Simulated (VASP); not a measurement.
# CaPb (P4/mmm) in VASP: further runs

Runs on CaPb. Level: PBEsol. Tasks: single point, relaxation of cell and atoms.

Everything below comes from runs of VASP 6.6.1. Logs are shortened: lines on timing, memory, paths and dates and some standing lists are left out, and cuts for length are marked.

## (1) The cell of the first run

The structure is tetragonal, space group P4/mmm (No. 123). Conventional cell: a = 3.527 Å, b = 3.527 Å, c = 4.590 Å, α = 90.00°, β = 90.00°, γ = 90.00°. Within 4.6 Å of Ca (site symmetry 4/mmm) lie 8 Pb at 3.39 Å and 6 Ca at 3.53 to 4.59 Å. Within 4.6 Å of Pb (site symmetry 4/mmm) lie 8 Ca at 3.39 Å and 6 Pb at 3.53 to 4.59 Å.

## (2) Single point, PBEsol

Input file INCAR:

```
SYSTEM = CaPb
  PREC = Accurate
  ENCUT = 520
  EDIFF = 1E-6
  ISMEAR = 0
  SIGMA = 0.1
  LREAL = .FALSE.
  LASPH = .TRUE.
  NELM = 100
  ALGO = Normal
  ISIF = 2
  LWAVE = .FALSE.
  LCHARG = .FALSE.
  GGA = PS
  NBANDS = 19
```

Input file KPOINTS:

```
Automatic mesh
0
G
  12 12 10
  0 0 0
```

Input file POSCAR:

```
CaPb
1.0
    3.5274687507      0.0000000000      0.0000000000
    0.0000000000      3.5274687507      0.0000000000
    0.0000000000      0.0000000000      4.5896584790
Ca Pb
1 1
Direct
    0.0000000000      0.0000000000      0.0000000000
    0.5000000000      0.5000000000      0.5000000000
```

Potentials or basis: VASP PAW PBE potentials, release 64 (Ca_sv, Pb_d).

Command:

```console
cat potpaw_PBE.64/Ca_sv/POTCAR potpaw_PBE.64/Pb_d/POTCAR > POTCAR
mpirun -np 1 vasp_std > vasp.out
```

OUTCAR:

```text
SYSTEM = CaPb
   PREC = Accurate
   ENCUT = 520
   EDIFF = 1E-6
   ISMEAR = 0
   LREAL = .FALSE.
   LASPH = .TRUE.
   NELM = 100
   ISIF = 2
   GGA = PS

 ion  position               nearest neighbor table
   1  0.000  0.000  0.000-   2 3.39   2 3.39   2 3.39   2 3.39   2 3.39   2 3.39   2 3.39   2 3.39

   2  0.500  0.500  0.500-   1 3.39   1 3.39   1 3.39   1 3.39   1 3.39   1 3.39   1 3.39   1 3.39

  LATTYP: Found a simple tetragonal cell.
 ALAT       =     3.5274687507
 C/A-ratio  =     1.3011195289

  Lattice vectors:

 A1 = (   3.5274687507,   0.0000000000,   0.0000000000)
 A2 = (   0.0000000000,   3.5274687507,   0.0000000000)
 A3 = (   0.0000000000,   0.0000000000,   4.5896584790)

Analysis of symmetry for initial positions (statically):
=====================================================================
 Subroutine PRICEL returns:
 Original cell was already a primitive cell.

 Routine SETGRP: Setting up the symmetry group for a
 simple tetragonal supercell.

 Subroutine GETGRP returns: Found 16 space group operations
 (whereof 16 operations were pure point group operations)
 out of a pool of 16 trial point group operations.

The static configuration has the point symmetry D_4h.

Analysis of symmetry for dynamics (positions and initial velocities):
=====================================================================
 Subroutine PRICEL returns:
 Original cell was already a primitive cell.

 Routine SETGRP: Setting up the symmetry group for a
 simple tetragonal supercell.

 Subroutine GETGRP returns: Found 16 space group operations
 (whereof 16 operations were pure point group operations)
 out of a pool of 16 trial point group operations.

The dynamic configuration has the point symmetry D_4h.

 Subroutine INISYM returns: Found 16 space group operations
 (whereof 16 operations are pure point group operations),
 and found     1 'primitive' translations

----------------------------------------------------------------------------------------

                                     Primitive cell

  volume of cell :      57.1093

  direct lattice vectors                    reciprocal lattice vectors
     3.527468751  0.000000000  0.000000000     0.283489400  0.000000000  0.000000000
     0.000000000  3.527468751  0.000000000     0.000000000  0.283489400  0.000000000
     0.000000000  0.000000000  4.589658479     0.000000000  0.000000000  0.217881135

  length of vectors
     3.527468751  3.527468751  4.589658479     0.283489400  0.283489400  0.217881135

  position of ions in fractional coordinates (direct lattice)
     0.000000000  0.000000000  0.000000000
     0.500000000  0.500000000  0.500000000

  ion indices of the primitive-cell ions
   primitive index   ion index
                 1           1
                 2           2

----------------------------------------------------------------------------------------

 KPOINTS: Automatic mesh

Automatic generation of k-mesh.
 Grid dimensions read from file:
 generate k-points for:   12   12   10

 Generating k-lattice:

  Cartesian coordinates                     Fractional coordinates (reciprocal lattice)
     0.023624117  0.000000000  0.000000000     0.083333333  0.000000000  0.000000000
     0.000000000  0.023624117  0.000000000     0.000000000  0.083333333  0.000000000
     0.000000000  0.000000000  0.021788114     0.000000000  0.000000000  0.100000000

  Length of vectors
     0.023624117  0.023624117  0.021788114

  Shift w.r.t. Gamma in fractional coordinates (k-lattice)
     0.000000000  0.000000000  0.000000000

 Subroutine IBZKPT returns following result:
 ===========================================

 Found    168 irreducible k-points:

 Following reciprocal coordinates:
            Coordinates               Weight
  0.000000  0.000000  0.000000      1.000000
  0.083333  0.000000  0.000000      4.000000
  0.166667  0.000000  0.000000      4.000000
  0.250000  0.000000  0.000000      4.000000
  0.333333  0.000000  0.000000      4.000000
  0.416667  0.000000  0.000000      4.000000
[... 16 lines left out ...]
  0.333333  0.333333  0.000000      4.000000
  0.416667  0.333333  0.000000      8.000000
 [... further k-points ...]
   k-points           NKPTS =    168   k-points in BZ     NKDIM =    168   number of bands    NBANDS=     19
   number of dos      NEDOS =    301   number of ions     NIONS =      2
   total plane-waves  NPLWV =  28224
   dimension x,y,z NGX =    28 NGY =   28 NGZ =   36
   dimension x,y,z NGXF=    56 NGYF=   56 NGZF=   72
   ions per type =               1   1
   NGX,Y,Z   is equivalent  to a cutoff of  13.20, 13.20, 13.04 a.u.
   NGXF,Y,Z  is equivalent  to a cutoff of  26.39, 26.39, 26.08 a.u.
 SYSTEM =  CaPb
   PREC   = accura    normal or accurate (medium, high low for compatibility)
   ISTART =      0    job   : 0-new  1-cont  2-samecut
   ICHARG =      2    charge: 1-file 2-atom 10-const
   ISPIN  =      1    spin polarized calculation?
   LNONCOLLINEAR =      F non collinear calculations
   LSORBIT =      F    spin-orbit coupling
   LASPH  =      T    aspherical Exc in radial PAW
   ENCUT  =  520.0 eV  38.22 Ry    6.18 a.u.   6.56  6.56  8.53*2*pi/ulx,y,z
   NELM   =    100;   NELMIN=  2; NELMDL= -5     # of ELM steps
   EDIFF  = 0.1E-05   stopping-criterion for ELM
   LREAL  =      F    real-space projection
   EDIFFG = 0.1E-04   stopping-criterion for IOM
   NSW    =      0    number of steps for IOM
   IBRION =     -1    ionic relax: 0-MD 1-quasi-New 2-CG
   NFREE  =      0    steps in history (QN), initial steepest desc. (CG)
   ISIF   =      2    stress and relaxation
   ISYM   =      2    0-nonsym 1-usesym 2-fastsym
   POTIM  = 0.5000    time-step for ionic-motion
   TEBEG  =    0.0;   TEEND  =   0.0 temperature during run
   PSTRESS=    0.0 pullay stress
   NELECT =      24.0000    total number of electrons
   NUPDOWN=      -1.0000    fix difference up-down
   EMIN   =  10.00;   EMAX   =-10.00  energy-range for DOS
   EFERMI =   0.00;   METHOD = LEGACY
   ISMEAR =     0;   SIGMA  =   0.10  broadening in eV -4-tet -1-fermi 0-gaus
   EFERMI_NEDOS =   21; number of points for ismear=-14 and -15
   IALGO  =     38    algorithm
   IMIX   =      4    mixing-type and parameters
     AMIX     =   0.40;   BMIX     =  1.00
     AMIX_MAG =   1.60;   BMIX_MAG =  1.00
  volume/ion in A,a.u.               =      28.55       192.70
  Fermi-wavevector in a.u.,A,eV,Ry     =   1.226242  2.317262 20.458679  1.503670
  Thomas-Fermi vector in A             =   2.361251
   LORBIT       =      0    0 simple, 1 ext, 2 COOP (PROOUT), +10 PAW based schemes
   GGA     = PS    functional components
   LHFCALC =     F    Hartree Fock is set to
   AEXX    =    0.0000 exact exchange contribution
   IVDW    =     0    specifies the selected vdW correction
   LEPSILON=     F    determine dielectric tensor
   LRPA    =     F    only Hartree local field effects (RPA)
 non-spin polarized calculation
 Gauss-broadening in eV      SIGMA  =   0.10
  energy-cutoff  :      520.00
  volume of cell :       57.11
 maximum number of plane-waves:      1569
 NGX is ok and might be reduce to    28
   NGX = 13   NGY = 13   NGZ = 17

 number of electron      24.0000000 magnetization

 Free energy of the ion-electron system (eV)
  ---------------------------------------------------
  ext. energy  EPLUGINS =         0.00000000
  ---------------------------------------------------
  free energy    TOTEN  =        -7.27924449 eV

  energy without entropy =       -7.27616236  energy(sigma->0) =       -7.27770342

 E-fermi :   5.6373     XC(G=0):  -9.8622

 val. band max:        5.6289311683   @ k =   0.3333   0.2500   0.3000
 cond. band min:       5.6378373465   @ k =   0.0833   0.0000   0.0000
 fundamental gap:      0.0089061782
 Fermi energy:         5.6373490392

 k-point     1 :       0.0000    0.0000    0.0000
  band No.  band energies     occupation
      1     -35.6672      2.00000
      2     -16.7511      2.00000
      3     -16.6902      2.00000
      4     -16.6902      2.00000
      5     -11.1062      2.00000
      6     -10.9238      2.00000
[... 11 lines left out ...]
     18       9.5781      0.00000
     19      10.1757      0.00000

 k-point     2 :       0.0833    0.0000    0.0000
  band No.  band energies     occupation
      1     -35.6660      2.00000
      2     -16.7497      2.00000
      3     -16.7060      2.00000
      4     -16.6890      2.00000
      5     -11.0946      2.00000
      6     -10.9178      2.00000
[... 11 lines left out ...]
     18      10.3018      0.00000
     19      10.3946      0.00000

 k-point     3 :       0.1667    0.0000    0.0000
  band No.  band energies     occupation
      1     -35.6625      2.00000
      2     -16.7487      2.00000
      3     -16.7457      2.00000
      4     -16.6856      2.00000
      5     -11.0661      2.00000
      6     -10.8982      2.00000
[... 11 lines left out ...]
     18      10.6422      0.00000
     19      10.9745      0.00000

 k-point     4 :       0.2500    0.0000    0.0000
  band No.  band energies     occupation
      1     -35.6578      2.00000
      2     -16.8064      2.00000
      3     -16.7404      2.00000
      4     -16.6809      2.00000
      5     -11.0355      2.00000
      6     -10.8891      2.00000
[... 11 lines left out ...]
     18      11.1473      0.00000
     19      11.2152      0.00000

 k-point     5 :       0.3333    0.0000    0.0000
  band No.  band energies     occupation
      1     -35.6531      2.00000
      2     -16.8634      2.00000
      3     -16.7350      2.00000
      4     -16.6762      2.00000
      5     -11.0138      2.00000
      6     -10.9074      2.00000
[... 11 lines left out ...]
     18      11.2249      0.00000
     19      11.7641      0.00000

 k-point     6 :       0.4167    0.0000    0.0000
  band No.  band energies     occupation
      1     -35.6496      2.00000
      2     -16.9047      2.00000
      3     -16.7311      2.00000
      4     -16.6728      2.00000
      5     -11.0020      2.00000
      6     -10.9208      2.00000
[... 11 lines left out ...]
     18      11.0532      0.00000
     19      12.3707      0.00000

 k-point     7 :       0.5000    0.0000    0.0000
  band No.  band energies     occupation
      1     -35.6484      2.00000
      2     -16.9197      2.00000
      3     -16.7296      2.00000
      4     -16.6716      2.00000
      5     -10.9984      2.00000
      6     -10.9257      2.00000
[... 11 lines left out ...]
     18      11.2857      0.00000
     19      12.1553      0.00000

 k-point     8 :       0.0833    0.0833    0.0000
  band No.  band energies     occupation
      1     -35.6647      2.00000
      2     -16.7482      2.00000
      3     -16.7060      2.00000
      4     -16.7033      2.00000
      5     -11.0823      2.00000
      6     -10.9125      2.00000
[... 256 lines left out ...]
 k-point    20 :       0.3333    0.2500    0.0000
  band No.  band energies     occupation
      1     -35.6439      2.00000
      2     -16.8472      2.00000
      3     -16.7847      2.00000
      4     -16.7207      2.00000
      5     -10.9594      2.00000
      6     -10.9053      2.00000
[... 11 lines left out ...]
     18      10.9145      0.00000
     19      11.8123      0.00000

 k-point    21 :       0.4167    0.2500    0.0000
  band No.  band energies     occupation
      1     -35.6406      2.00000
      2     -16.8865      2.00000
      3     -16.7798      2.00000
      4     -16.7158      2.00000
      5     -10.9761      2.00000
      6     -10.9204      2.00000
[... 11 lines left out ...]
     18      10.8441      0.00000
     19      11.4718      0.00000

 k-point    22 :       0.5000    0.2500    0.0000
  band No.  band energies     occupation
      1     -35.6393      2.00000
      2     -16.9009      2.00000
      3     -16.7779      2.00000
      4     -16.7141      2.00000
      5     -10.9822      2.00000
      6     -10.9259      2.00000
[... 11 lines left out ...]
     18      10.7733      0.00000
     19      11.6610      0.00000

 k-point    23 :       0.3333    0.3333    0.0000
  band No.  band energies     occupation
      1     -35.6394      2.00000
      2     -16.8424      2.00000
      3     -16.8348      2.00000
      4     -16.7135      2.00000
      5     -10.9848      2.00000
      6     -10.9094      2.00000
[... 11 lines left out ...]
     18      10.5887      0.00000
     19      11.3209      0.00000

 k-point    24 :       0.4167    0.3333    0.0000
  band No.  band energies     occupation
      1     -35.6360      2.00000
      2     -16.8775      2.00000
      3     -16.8324      2.00000
      4     -16.7082      2.00000
      5     -11.0033      2.00000
      6     -10.9227      2.00000
[... 11 lines left out ...]
     18      10.1178      0.00000
     19      11.2335      0.00000

 [... further k-points ...]

------------------------ aborting loop because EDIFF is reached ----------------------------------------

  FORCE on cell =-STRESS in cart. coord.  units (eV):
  Direction    XX          YY          ZZ          XY          YZ          ZX
  --------------------------------------------------------------------------------------
  -------------------------------------------------------------------------------------
  Total       -0.0017865     -0.0017865      0.0178671      0.0000000      0.0000000      0.0000000
  in kB       -0.0501196     -0.0501196      0.5012529      0.0000000      0.0000000      0.0000000
  external PRESSURE =       0.1336712 kB  Pullay stress =       0.0000000 kB

 VOLUME and BASIS-vectors are now :
 -----------------------------------------------------------------------------
  energy-cutoff  :      520.00
  volume of cell :       57.11
      direct lattice vectors                 reciprocal lattice vectors
     3.527468751  0.000000000  0.000000000     0.283489400  0.000000000  0.000000000
     0.000000000  3.527468751  0.000000000     0.000000000  0.283489400  0.000000000
     0.000000000  0.000000000  4.589658479     0.000000000  0.000000000  0.217881135

 POSITION                                       TOTAL-FORCE (eV/Angst)
 -----------------------------------------------------------------------------------
      0.00000      0.00000      0.00000         0.000000      0.000000      0.000000
      1.76373      1.76373      2.29483         0.000000      0.000000      0.000000
 -----------------------------------------------------------------------------------
    total drift:                                0.000000      0.000000      0.000000

  FREE ENERGIE OF THE ION-ELECTRON SYSTEM (eV)
  ---------------------------------------------------
  free  energy   TOTEN  =        -7.2792444851 eV

  energy  without entropy=       -7.2761623637  energy(sigma->0) =       -7.27770342
```

Run time: 56 s. Hardware: 1 thread of Intel Xeon 6975P-C (Granite Rapids), shared host; peak memory 0.31 GiB.

What came out:

* Free energy: -7.2792 eV
* Pressure: 0.0 GPa
* Band gap on the k mesh: zero (bands 12 and 13 overlap by 3.05 eV)

Levels at points of the mesh, in eV from the Fermi level:
```
           k point  band 10  band 11  band 12  band 13  band 14  band 15
(0.00, 0.00, 0.00)   -10.16    -0.71    -0.09     1.13     3.43     3.43
(0.50, 0.00, 0.00)    -8.31    -4.03    -0.74     1.35     2.41     3.64
(0.50, 0.50, 0.00)    -6.96    -1.86    -1.86     1.14     2.00     2.10
(0.00, 0.00, 0.50)    -9.54    -4.31     1.20     2.02     2.02     2.76
(0.50, 0.00, 0.50)    -8.21    -2.98    -1.87     0.18     3.23     3.52
(0.50, 0.50, 0.50)    -6.46    -2.25    -2.25    -1.76     3.31     3.46
```

Caveat: the PAW data sets were made with another functional, which shifts forces and pressure a little; spin-orbit coupling is left out, which moves the levels of the heavy elements.

## (3) Relaxation of cell and atoms, PBEsol

This run uses another cell than the first one, of 29.43 Å³/atom.

Input file INCAR:

```
  ALGO = Normal
  EDIFF = 1E-7
  EDIFFG = -0.005
  ENCUT = 600
  GGA = PS
  IBRION = 2
  ISIF = 3
  ISMEAR = 0
  LASPH = T
  LCHARG = F
  LREAL = F
  LWAVE = F
  NELM = 100
  NSW = 100
  PREC = Accurate
  SIGMA = 0.1
```

Input file KPOINTS:

```
k-points
0
Gamma
  12 12 10
```

Input file POSCAR:

```
CaPb
1.0
    3.5666355947      0.0000000000      0.0000000000
    0.0000000000      3.5666355947      0.0000000000
    0.0000000000      0.0000000000      4.6275118900
Ca Pb
1 1
Direct
    0.0000000000      0.0000000000      0.0000000000
    0.5000000000      0.5000000000      0.5000000000
```

Potentials or basis: VASP PAW PBE potentials, release 64 (Ca_sv, Pb_d).

Command:

```console
cat potpaw_PBE.64/Ca_sv/POTCAR potpaw_PBE.64/Pb_d/POTCAR > POTCAR
mpirun -np 1 vasp_std > vasp.out
```

It took 3.9 min on 1 thread of Intel Xeon 6975P-C (Granite Rapids), shared host; peak memory 0.35 GiB.

It converged, with:

```
Free energy                           : -7.2798 eV
Relaxed volume                        : 28.61 Å³/atom
Relaxed cell                          : a = 3.529 Å, b = 3.529 Å, c = 4.595 Å, α = 90.00°, β = 90.00°, γ = 90.00°
Space group after relaxing (to 0.1 Å) : P4/mmm (No. 123)
Energy gained by relaxing             : 2.8 meV/atom
Ionic steps                           : 5
Pressure after relaxing               : 0.0 GPa
Band gap on the k mesh                : zero (bands 12 and 13 overlap by 3.05 eV)
```

Step by step:
```csv
step,energy change (eV),largest force (eV/Å),pressure (GPa),volume (Å³)
1,0.0000,0.0000,-1.04,58.87
2,-0.0054,0.0000,0.00,57.25
3,-0.0054,0.0000,0.00,57.24
4,-0.0055,0.0000,0.00,57.23
5,-0.0055,0.0000,0.00,57.22
```

Final structure:
```cif
data_structure
_symmetry_space_group_name_H-M 'P 1'
_symmetry_Int_Tables_number 1
_cell_length_a 3.5287
_cell_length_b 3.5287
_cell_length_c 4.5955
_cell_angle_alpha 90.000
_cell_angle_beta 90.000
_cell_angle_gamma 90.000
_cell_volume 57.22
loop_
_atom_site_label
_atom_site_type_symbol
_atom_site_fract_x
_atom_site_fract_y
_atom_site_fract_z
_atom_site_occupancy
Ca1 Ca 0.00000 0.00000 0.00000 1
Pb1 Pb 0.50000 0.50000 0.50000 1
```

Levels at points of the mesh, in eV from the Fermi level:
| k point | band 10 | band 11 | band 12 | band 13 | band 14 | band 15 |
| --- | --- | --- | --- | --- | --- | --- |
| (0.00, 0.00, 0.00) | -10.15 | -0.72 | -0.10 | 1.13 | 3.43 | 3.43 |
| (0.50, 0.00, 0.00) | -8.30 | -4.02 | -0.74 | 1.35 | 2.41 | 3.62 |
| (0.50, 0.50, 0.00) | -6.96 | -1.85 | -1.85 | 1.14 | 1.99 | 2.10 |
| (0.00, 0.00, 0.50) | -9.54 | -4.31 | 1.20 | 2.02 | 2.02 | 2.76 |
| (0.50, 0.00, 0.50) | -8.21 | -2.98 | -1.87 | 0.18 | 3.23 | 3.51 |
| (0.50, 0.50, 0.50) | -6.46 | -2.24 | -2.24 | -1.76 | 3.30 | 3.46 |

Caveat: the PAW data sets were made with another functional, which shifts forces and pressure a little; spin-orbit coupling is left out, which moves the levels of the heavy elements.
